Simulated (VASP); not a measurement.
# BaAs2Ru2 (I4/mmm) in VASP: notebook

The runs below take BaAs2Ru2 through single point, with PBEsol.

Program: VASP 6.6.1. These are calculated values, not measurements. Logs are shortened: lines on timing, memory, paths and dates and some standing lists are left out, and cuts for length are marked.

### 1 The cell of the first run

Symmetry: I4/mmm, No. 139, tetragonal system. The conventional cell has a = 4.123 Å, b = 4.123 Å, c = 11.808 Å, α = 90.00°, β = 90.00°, γ = 90.00°. Within 4.5 Å of Ba (site symmetry 4/mmm) lie 10 As at 3.39 to 4.18 Å and 8 Ru at 3.60 Å and 4 Ba at 4.12 Å. Within 3.2 Å of As (site symmetry 4mm) lie 4 Ru at 2.40 Å. Within 3.2 Å of Ru (site symmetry -4m2) lie 4 As at 2.40 Å and 4 Ru at 2.92 Å.

### 2 Single point, PBEsol (20.07 Å³/atom)

INCAR reads:

```
SYSTEM = BaAs2Ru2
ALGO = Fast
EDIFF = 1E-6
ENCUT = 520
GGA = PS
ISIF = 2
ISMEAR = 0
LASPH = .True.
LCHARG = .True.
LELF = .True.
LREAL = .False.
LVHAR = .True.
LWAVE = .False.
NBANDS = 32
NELM = 80
PREC = Accurate
SIGMA = 0.1
```

KPOINTS reads:

```
k-points
0
Gamma
  12 12 12
  0 0 0
```

POSCAR reads:

```
BaAs2Ru2
1.0
   -2.0614391610      2.0614391610      5.9039515220
    2.0614391610     -2.0614391610      5.9039515220
    2.0614391610      2.0614391610     -5.9039515220
Ba As Ru
1 2 2
Direct
    0.0000000000      0.0000000000      0.0000000000
    0.6458630912      0.6458630912      0.0000000000
    0.3541369088      0.3541369088      0.0000000000
    0.7500000000      0.2500000000      0.5000000000
    0.2500000000      0.7500000000      0.5000000000
```

Potentials or basis: VASP PAW PBE potentials, release 64 (Ba_sv, As, Ru_pv).

Started as:

```
cat potpaw_PBE.64/Ba_sv/POTCAR potpaw_PBE.64/As/POTCAR potpaw_PBE.64/Ru_pv/POTCAR > POTCAR
mpirun -np 1 vasp_std > vasp.out
```

OUTCAR:

```text
SYSTEM = BaAs2Ru2
   EDIFF = 1E-6
   ENCUT = 520
   GGA = PS
   ISIF = 2
   ISMEAR = 0
   LASPH = .True.
   LREAL = .False.
   NELM = 80
   PREC = Accurate

 ion  position               nearest neighbor table
   1  0.000  0.000  0.000-   2 3.39   2 3.39   2 3.39   3 3.39   2 3.39   3 3.39   3 3.39   3 3.39
                             5 3.60   4 3.60   5 3.60   4 3.60   4 3.60   4 3.60   5 3.60   5 3.60
   2  0.646  0.646  0.000-   5 2.40   4 2.40   4 2.40   5 2.40   1 3.39   1 3.39   1 3.39   1 3.39

   3  0.354  0.354  0.000-   4 2.40   5 2.40   5 2.40   4 2.40   1 3.39   1 3.39   1 3.39   1 3.39

   4  0.750  0.250  0.500-   3 2.40   2 2.40   3 2.40   2 2.40   5 2.92   5 2.92   5 2.92   5 2.92
                             1 3.60   1 3.60   1 3.60   1 3.60
   5  0.250  0.750  0.500-   3 2.40   2 2.40   3 2.40   2 2.40   4 2.92   4 2.92   4 2.92   4 2.92
                             1 3.60   1 3.60   1 3.60   1 3.60

  LATTYP: Found a body centered tetragonal cell.
 ALAT       =     4.1228783220
 C/A-ratio  =     2.8639950350

  Lattice vectors:

 A1 = (  -2.0614391610,   2.0614391610,   5.9039515220)
 A2 = (   2.0614391610,  -2.0614391610,   5.9039515220)
 A3 = (   2.0614391610,   2.0614391610,  -5.9039515220)

Analysis of symmetry for initial positions (statically):
=====================================================================
 Subroutine PRICEL returns:
 Original cell was already a primitive cell.

 Routine SETGRP: Setting up the symmetry group for a
 body centered tetragonal supercell.

 Subroutine GETGRP returns: Found 16 space group operations
 (whereof 16 operations were pure point group operations)
 out of a pool of 16 trial point group operations.

The static configuration has the point symmetry D_4h.

Analysis of symmetry for dynamics (positions and initial velocities):
=====================================================================
 Subroutine PRICEL returns:
 Original cell was already a primitive cell.

 Routine SETGRP: Setting up the symmetry group for a
 body centered tetragonal supercell.

 Subroutine GETGRP returns: Found 16 space group operations
 (whereof 16 operations were pure point group operations)
 out of a pool of 16 trial point group operations.

The dynamic configuration has the point symmetry D_4h.

 Subroutine INISYM returns: Found 16 space group operations
 (whereof 16 operations are pure point group operations),
 and found     1 'primitive' translations

----------------------------------------------------------------------------------------

                                     Primitive cell

  volume of cell :     100.3561

  direct lattice vectors                    reciprocal lattice vectors
    -2.061439161  2.061439161  5.903951522     0.000000000  0.242548997  0.084689042
     2.061439161 -2.061439161  5.903951522     0.242548997  0.000000000  0.084689042
     2.061439161  2.061439161 -5.903951522     0.242548997  0.242548997  0.000000000

  length of vectors
     6.584505023  6.584505023  6.584505023     0.256909030  0.256909030  0.343016080

  position of ions in fractional coordinates (direct lattice)
     0.000000000  0.000000000  0.000000000
     0.645863091  0.645863091  0.000000000
     0.354136909  0.354136909  0.000000000
     0.750000000  0.250000000  0.500000000
     0.250000000  0.750000000  0.500000000

  ion indices of the primitive-cell ions
   primitive index   ion index
                 1           1
                 2           2
                 3           3
                 4           4
                 5           5

----------------------------------------------------------------------------------------

 KPOINTS: k-points

Automatic generation of k-mesh.
 Grid dimensions read from file:
 generate k-points for:   12   12   12

 Generating k-lattice:

  Cartesian coordinates                     Fractional coordinates (reciprocal lattice)
     0.000000000  0.020212416  0.007057420     0.083333333  0.000000000  0.000000000
     0.020212416  0.000000000  0.007057420     0.000000000  0.083333333  0.000000000
     0.020212416  0.020212416  0.000000000     0.000000000  0.000000000  0.083333333

  Length of vectors
     0.021409086  0.021409086  0.028584673

  Shift w.r.t. Gamma in fractional coordinates (k-lattice)
     0.000000000  0.000000000  0.000000000

 Subroutine IBZKPT returns following result:
 ===========================================

 Found    163 irreducible k-points:

 Following reciprocal coordinates:
            Coordinates               Weight
  0.000000  0.000000  0.000000      1.000000
  0.083333  0.000000  0.000000      8.000000
  0.166667  0.000000  0.000000      8.000000
  0.250000  0.000000  0.000000      8.000000
  0.333333  0.000000  0.000000      8.000000
  0.416667 -0.000000  0.000000      8.000000
[... 16 lines left out ...]
  0.500000  0.166667  0.000000     16.000000
 -0.416667  0.166667  0.000000     16.000000
 [... further k-points ...]
   k-points           NKPTS =    163   k-points in BZ     NKDIM =    163   number of bands    NBANDS=     32
   number of dos      NEDOS =    301   number of ions     NIONS =      5
   total plane-waves  NPLWV = 125000
   dimension x,y,z NGX =    50 NGY =   50 NGZ =   50
   dimension x,y,z NGXF=   100 NGYF=  100 NGZF=  100
   ions per type =               1   2   2
   NGX,Y,Z   is equivalent  to a cutoff of  12.62, 12.62, 12.62 a.u.
   NGXF,Y,Z  is equivalent  to a cutoff of  25.25, 25.25, 25.25 a.u.
 SYSTEM =  BaAs2Ru2
   PREC   = accura    normal or accurate (medium, high low for compatibility)
   ISTART =      0    job   : 0-new  1-cont  2-samecut
   ICHARG =      2    charge: 1-file 2-atom 10-const
   ISPIN  =      1    spin polarized calculation?
   LNONCOLLINEAR =      F non collinear calculations
   LSORBIT =      F    spin-orbit coupling
   LASPH  =      T    aspherical Exc in radial PAW
   ENCUT  =  520.0 eV  38.22 Ry    6.18 a.u.  12.24 12.24 12.24*2*pi/ulx,y,z
   NELM   =     80;   NELMIN=  2; NELMDL= -5     # of ELM steps
   EDIFF  = 0.1E-05   stopping-criterion for ELM
   LREAL  =      F    real-space projection
   EDIFFG = 0.1E-04   stopping-criterion for IOM
   NSW    =      0    number of steps for IOM
   IBRION =     -1    ionic relax: 0-MD 1-quasi-New 2-CG
   NFREE  =      0    steps in history (QN), initial steepest desc. (CG)
   ISIF   =      2    stress and relaxation
   ISYM   =      2    0-nonsym 1-usesym 2-fastsym
   POTIM  = 0.5000    time-step for ionic-motion
   TEBEG  =    0.0;   TEEND  =   0.0 temperature during run
   PSTRESS=    0.0 pullay stress
   NELECT =      48.0000    total number of electrons
   NUPDOWN=      -1.0000    fix difference up-down
   EMIN   =  10.00;   EMAX   =-10.00  energy-range for DOS
   EFERMI =   0.00;   METHOD = LEGACY
   ISMEAR =     0;   SIGMA  =   0.10  broadening in eV -4-tet -1-fermi 0-gaus
   EFERMI_NEDOS =   21; number of points for ismear=-14 and -15
   IALGO  =     68    algorithm
   IMIX   =      4    mixing-type and parameters
     AMIX     =   0.40;   BMIX     =  1.00
     AMIX_MAG =   1.60;   BMIX_MAG =  1.00
  volume/ion in A,a.u.               =      20.07       135.45
  Fermi-wavevector in a.u.,A,eV,Ry     =   1.280287  2.419391 22.301780  1.639135
  Thomas-Fermi vector in A             =   2.412723
   LORBIT       =      0    0 simple, 1 ext, 2 COOP (PROOUT), +10 PAW based schemes
   GGA     = PS    functional components
   LHFCALC =     F    Hartree Fock is set to
   AEXX    =    0.0000 exact exchange contribution
   IVDW    =     0    specifies the selected vdW correction
   LEPSILON=     F    determine dielectric tensor
   LRPA    =     F    only Hartree local field effects (RPA)
 non-spin polarized calculation
 RMM-DIIS sequential band-by-band and
 Gauss-broadening in eV      SIGMA  =   0.10
  energy-cutoff  :      520.00
  volume of cell :      100.36
 maximum number of plane-waves:      2730
 NGX is ok and might be reduce to    50
   NGX = 25   NGY = 25   NGZ = 25

 number of electron      48.0000000 magnetization

 Free energy of the ion-electron system (eV)
  ---------------------------------------------------
  ext. energy  EPLUGINS =         0.00000000
  ---------------------------------------------------
  free energy    TOTEN  =       -36.04056988 eV

  energy without entropy =      -36.03248630  energy(sigma->0) =      -36.03652809

 E-fermi :   7.0338     XC(G=0): -11.2331

 val. band max:        7.0333514449   @ k =  -0.3333   0.4167   0.2500
 cond. band min:       7.0359255333   @ k =  -0.2500  -0.3333   0.2500
 fundamental gap:      0.0025740885
 Fermi energy:         7.0337849736

 k-point     1 :       0.0000    0.0000    0.0000
  band No.  band energies     occupation
      1     -35.4950      2.00000
      2     -35.4950      2.00000
      3     -35.2562      2.00000
      4     -35.2562      2.00000
      5     -35.2169      2.00000
      6     -35.1527      2.00000
[... 24 lines left out ...]
     31      11.6951      0.00000
     32      11.7614      0.00000

 k-point     2 :       0.0833    0.0000    0.0000
  band No.  band energies     occupation
      1     -35.4916      2.00000
      2     -35.4910      2.00000
      3     -35.2609      2.00000
      4     -35.2603      2.00000
      5     -35.2158      2.00000
      6     -35.1537      2.00000
[... 24 lines left out ...]
     31      11.9869      0.00000
     32      11.9912      0.00000

 k-point     3 :       0.1667    0.0000    0.0000
  band No.  band energies     occupation
      1     -35.4814      2.00000
      2     -35.4792      2.00000
      3     -35.2747      2.00000
      4     -35.2724      2.00000
      5     -35.2125      2.00000
      6     -35.1568      2.00000
[... 24 lines left out ...]
     31      11.7318      0.00000
     32      12.3365      0.00000

 k-point     4 :       0.2500    0.0000    0.0000
  band No.  band energies     occupation
      1     -35.4649      2.00000
      2     -35.4604      2.00000
      3     -35.2962      2.00000
      4     -35.2915      2.00000
      5     -35.2072      2.00000
      6     -35.1618      2.00000
[... 24 lines left out ...]
     31      11.2279      0.00000
     32      12.2226      0.00000

 k-point     5 :       0.3333    0.0000    0.0000
  band No.  band energies     occupation
      1     -35.4426      2.00000
      2     -35.4358      2.00000
      3     -35.3233      2.00000
      4     -35.3164      2.00000
      5     -35.2005      2.00000
      6     -35.1683      2.00000
[... 584 lines left out ...]
     31      11.4798      0.00000
     32      11.9378      0.00000

 k-point    22 :       0.4167    0.1667    0.0000
  band No.  band energies     occupation
      1     -35.4819      2.00000
      2     -35.4289      2.00000
      3     -35.3340      2.00000
      4     -35.2800      2.00000
      5     -35.1914      2.00000
      6     -35.1770      2.00000
[... 24 lines left out ...]
     31      11.6952      0.00000
     32      12.1429      0.00000

 k-point    23 :       0.5000    0.1667    0.0000
  band No.  band energies     occupation
      1     -35.4584      2.00000
      2     -35.4584      2.00000
      3     -35.3047      2.00000
      4     -35.3047      2.00000
      5     -35.1842      2.00000
      6     -35.1842      2.00000
[... 24 lines left out ...]
     31      11.6262      0.00000
     32      12.0303      0.00000

 k-point    24 :      -0.4167    0.1667    0.0000
  band No.  band energies     occupation
      1     -35.4819      2.00000
      2     -35.4289      2.00000
      3     -35.3340      2.00000
      4     -35.2800      2.00000
      5     -35.1914      2.00000
      6     -35.1770      2.00000
[... 24 lines left out ...]
     31      11.6629      0.00000
     32      12.1891      0.00000

 [... further k-points ...]

------------------------ aborting loop because EDIFF is reached ----------------------------------------

  FORCE on cell =-STRESS in cart. coord.  units (eV):
  Direction    XX          YY          ZZ          XY          YZ          ZX
  --------------------------------------------------------------------------------------
  -------------------------------------------------------------------------------------
  Total        2.1789517      2.1789517      2.1093542      0.0000000     -0.0000000      0.0000000
  in kB       34.7867910     34.7867910     33.6756724      0.0000000     -0.0000000      0.0000000
  external PRESSURE =      34.4164181 kB  Pullay stress =       0.0000000 kB

 VOLUME and BASIS-vectors are now :
 -----------------------------------------------------------------------------
  energy-cutoff  :      520.00
  volume of cell :      100.36
      direct lattice vectors                 reciprocal lattice vectors
    -2.061439161  2.061439161  5.903951522     0.000000000  0.242548997  0.084689042
     2.061439161 -2.061439161  5.903951522     0.242548997  0.000000000  0.084689042
     2.061439161  2.061439161 -5.903951522     0.242548997  0.242548997  0.000000000

 POSITION                                       TOTAL-FORCE (eV/Angst)
 -----------------------------------------------------------------------------------
      0.00000      0.00000      0.00000         0.000000      0.000000     -0.000000
      0.00000      0.00000      7.62629        -0.000000     -0.000000      0.002583
      0.00000      0.00000      4.18161         0.000000      0.000000     -0.002583
      0.00000      2.06144      2.95198         0.000000      0.000000     -0.000000
      2.06144      0.00000      2.95198         0.000000      0.000000     -0.000000
 -----------------------------------------------------------------------------------
    total drift:                               -0.000000      0.000000      0.000000

  FREE ENERGIE OF THE ION-ELECTRON SYSTEM (eV)
  ---------------------------------------------------
  free  energy   TOTEN  =       -36.0405698810 eV

  energy  without entropy=      -36.0324863032  energy(sigma->0) =      -36.03652809
```

Wall time 24 min (1 thread of Oxide Virtual Turin-like, shared host); peak memory 0.69 GiB.

Results:

* Free energy: -36.0406 eV
* Pressure: 3.4 GPa
* Band gap on the k mesh: zero (bands 24 and 25 overlap by 1.27 eV)

Forces in eV/Å, atoms in the order of the input:
```
Ba   0.000  0.000  0.000
As   0.000  0.000  0.003
As   0.000  0.000 -0.003
Ru   0.000  0.000  0.000
Ru   0.000  0.000  0.000
```

Stress tensor (GPa, compression positive):
```
3.48 0.00 0.00
0.00 3.48 0.00
0.00 0.00 3.37
```

Caveat: the cell stands under pressure; the PAW data sets were made with another functional, which shifts forces and pressure a little; spin-orbit coupling is left out, which moves the levels of the heavy elements.

[end of part 1 of 2]
